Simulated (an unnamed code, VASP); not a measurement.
# Cross-check of AlP between VASP and the unnamed code, part 2 of 2

Wanted: the spread between two codes on one cell, functional and k mesh. Of the first pair: The structure shown is the start of the unnamed-code relaxation below; VASP solves that cell, so the two are compared at the walk's first step.

VASP 6.6.1 and the unnamed code.

So far. Step 3 (VASP: single point, PBE, start cell, pair 1): The run ends at a pressure of -3.69 GPa, with forces up to 0.062 eV/Å. Step 6 (VASP: single point, PBE, cell relaxed in part, pair 2): The run ends at a pressure of -3.40 GPa, with forces up to 9.7e-4 eV/Å.

## Step 7: Side by side

What differs besides the data sets and the points named for the pairs above, as far as they apply: the cutoff is 420 eV in the unnamed code and 500 eV in VASP; the unnamed code's pressure holds a Pulay correction, VASP's none. Total energies have different zeros and are not compared.

Compared:

```csv
quantity,unnamed code,VASP,difference
pressure (GPa),-3.34,-3.40,+0.07
gap on the k mesh (eV),1.466,1.463,+0.002
```

A gap on the mesh is an upper bound, since the band edges may lie between its points.

## Step 8: unnamed code: relaxation, PBE

The two programs are compared at the cell with which this relaxation starts, whose forces are those of its first step. The cell compared in this pair holds 44.51 Å³, against 43.65 Å³ for the pair before.

The structure compared here is the start of the unnamed-code relaxation; VASP solves that cell, so the two are compared at the walk's first step.

Contents of input.yaml:

```yaml
crystal:
  lattice:
    - [-0.1001418693, 2.7635798096, 2.7635798096]
    - [2.7635798096, -0.1001418693, 2.7635798096]
    - [2.7635798096, 2.7635798096, -0.1001418693]
  atoms:
    - { symbol: Al, position: [0.0019893689, 0.0019893689, 0.0019893689] }
    - { symbol: P, position: [0.7480106311, 0.7480106311, 0.7480106311] }
  conventional_axes: [[-1, 1, 0], [0, -1, 1], [1, 1, 1]]
kpoints:
  mp_grid: { grid: [12, 12, 12] }
hamiltonian:
  xc: pbe
  pseudopotentials: { kind: paw, paw: { folder: soft_1 } }
scf:
  occupations: { method: fixed }
output:
  forces: true
  stress: true
  eigenvalues: true
relax:
  adjacent_minimum: "off"
  f_tol: 0.001
  max_steps: 60
  cell: { stress_tol: 0.01, fix: [a, b, gamma] }
```

Started as:

```console
dft run input.yaml --threads 4 --pin off --max-ram 10240MiB --backend cpu --events-out ev --progress --plain --runs-dir out
```

Numbers of over 12 decimals in the logs are rounded to 6 here.

The log of the run:

```text
[...]
Crystal: 2 atoms, lattice volume = 44.506 Å³
Basis set: ecut = 420 eV, 887 PW (Γ), exchange–correlation on 54×54×54 points (8 copies of the dense FFT grid, shifted against one another)
Bands: 8, of which v1, the nominal top of the filled ones, is band 4 counted from 1 (3 counted from 0)
Symmetry: 6 space group operations
[...]
k-points: 189 of 1728 (time reversal used)
[...]
--- Band table (eV; the first three rows and the last of 189) ---
[...]
--- Relaxed structure (4 steps of the walk, 4 accepted, 1 SCFs on fresh bases) ---
[...]
cell:  # Å, volume = 44.3063 Å³
    - [-0.108276, 2.755446, 2.755446]
    - [2.755446, -0.108276, 2.755446]
    - [2.755446, 2.755446, -0.108276]
  atoms:
    - { symbol: Al, position: [0.00256368, 0.00256368, 0.00256368] }
    - { symbol: P, position: [0.747436, 0.747436, 0.747436] }
[key lines of the parts left out:]
SCF converged after 6 iterations
Free energy (F): -1294.374575 eV
Fermi energy:    4.489838 eV
P = ⅓ Tr σ = -4.2999 GPa (-42.999 kbar)
```

Elapsed: 11 s, on 4 threads of Arm Neoverse V1, shared host; peak memory 0.42 GiB.

## Step 9: VASP: single point, PBE, start cell, pair 3

The same cell, functional and mesh now go to VASP, with its own data sets.

Contents of INCAR:

```
SYSTEM = AlP
PREC = Accurate
ENCUT = 400
EDIFF = 1E-06
NELM = 120
ISMEAR = 0
SIGMA = 0.01
LREAL = .FALSE.
ALGO = Normal
GGA = PE
NBANDS = 10
LORBIT = 11
LWAVE = .FALSE.
LCHARG = .FALSE.
ISIF = 2
LASPH = .TRUE.
GGA_COMPAT = .FALSE.
EFERMI = MIDGAP
KPAR = 2
```

Contents of POSCAR:

```
AlP
1.0
   -0.1001420000      2.7635800000      2.7635800000
    2.7635800000     -0.1001420000      2.7635800000
    2.7635800000      2.7635800000     -0.1001420000
Al P
1 1
Direct
    0.0019893061      0.0019893061      0.0019893061
    0.7480106018      0.7480106018      0.7480106018
```

Contents of KPOINTS:

```
Automatic mesh
0
Gamma
12 12 12
0 0 0
```

PAW data sets: Al and P (PBE family, release 64).

Started as:

```console
mpirun -np 2 vasp_std
```

The log of the run:

```text
[... set-up lines as in an earlier step ...]
 entering main loop
       N       E                     dE             d eps       ncg     rms          rms(c)
DAV:   1     0.838051395716E+01    0.83805E+01   -0.25682E+03  3908   0.472E+02
DAV:   2    -0.991273209966E+01   -0.18293E+02   -0.17441E+02  4950   0.815E+01
DAV:   3    -0.106305265589E+02   -0.71779E+00   -0.71678E+00  4712   0.162E+01
DAV:   4    -0.106365255220E+02   -0.59990E-02   -0.59984E-02  4668   0.181E+00
[...]
DAV:  11    -0.103045158275E+02   -0.79915E-05   -0.32370E-05  5004   0.280E-02    0.103E-02
DAV:  12    -0.103045178193E+02   -0.19918E-05   -0.32210E-06  4146   0.109E-02    0.459E-03
DAV:  13    -0.103045180020E+02   -0.18271E-06   -0.56292E-07  2772   0.410E-03
   1 F= -.10304518E+02 E0= -.10304518E+02  d E =0.000000E+00
```

Parts of OUTCAR (step 9):

```text
  Total       -1.2798458     -1.2798458     -1.2798458      0.5749543      0.5749543      0.5749543
  in kB      -46.0728677    -46.0728677    -46.0728677     20.6976464     20.6976464     20.6976464
  external PRESSURE =     -46.0728677 kB  Pullay stress =       0.0000000 kB

 POSITION                                       TOTAL-FORCE (eV/Angst)
 -----------------------------------------------------------------------------------
      0.01080      0.01080      0.01080         0.030474      0.030474      0.030474
      4.05947      4.05947      4.05947        -0.030474     -0.030474     -0.030474
 -----------------------------------------------------------------------------------
    total drift:                               -0.000030     -0.000030     -0.000030

  FREE ENERGIE OF THE ION-ELECTRON SYSTEM (eV)
  ---------------------------------------------------
  free  energy   TOTEN  =       -10.3045180020 eV

  energy  without entropy=      -10.3045180020  energy(sigma->0) =      -10.30451800

[... 1 part as in an earlier step ...]

[... 2 further parts left out ...]
[key lines of the parts left out:]
E-fermi :   4.7327
```

The run ends at a pressure of -4.61 GPa, with forces up to 0.053 eV/Å.

## Step 10: Comparison

Forces (eV/Å; atoms numbered as in POSCAR):

```csv
atom,"unnamed code x, y, z","VASP x, y, z"
Al1,"0.031, 0.031, 0.031","0.030, 0.030, 0.030"
P2,"-0.031, -0.031, -0.031","-0.030, -0.030, -0.030"
```

The forces differ by 0.7 meV/Å r.m.s., which is 2.2 % of the r.m.s. force of 0.030 eV/Å (both taken over all components).

## Step 11: What came out

```yaml
r_m_s_force_difference_single_point_pbe_start_cell_pair_1: 0.54 meV/Å
difference_in_gap_on_the_k_mesh_single_point_pbe_cell_relaxed_in_part_pair_2: 0.0024 eV
r_m_s_force_difference_single_point_pbe_start_cell_pair_3: 0.66 meV/Å
```

What this shows: The r.m.s. force difference is 0.66 meV/Å (single point, PBE, start cell, pair 3), within the 12 meV/Å picked in this series as the mark of a large difference. How closely two codes agree says nothing of how well the functional describes the real material.

[Lines on the potential files, build, host, timing and source positions are cut from VASP's logs without a mark.]

[Logs are printed without paths, hosts, clocks, repeated set-up lines and the standing remarks that a program may print on its own settings, such as how far it seeks lower states.]

[Hosts, paths, dates, database ids (printed as entryN), source tags and the programs' standing remarks are cut or masked in the printed files.]

[VASP runs that did not converge can be left out without a line of their own.]
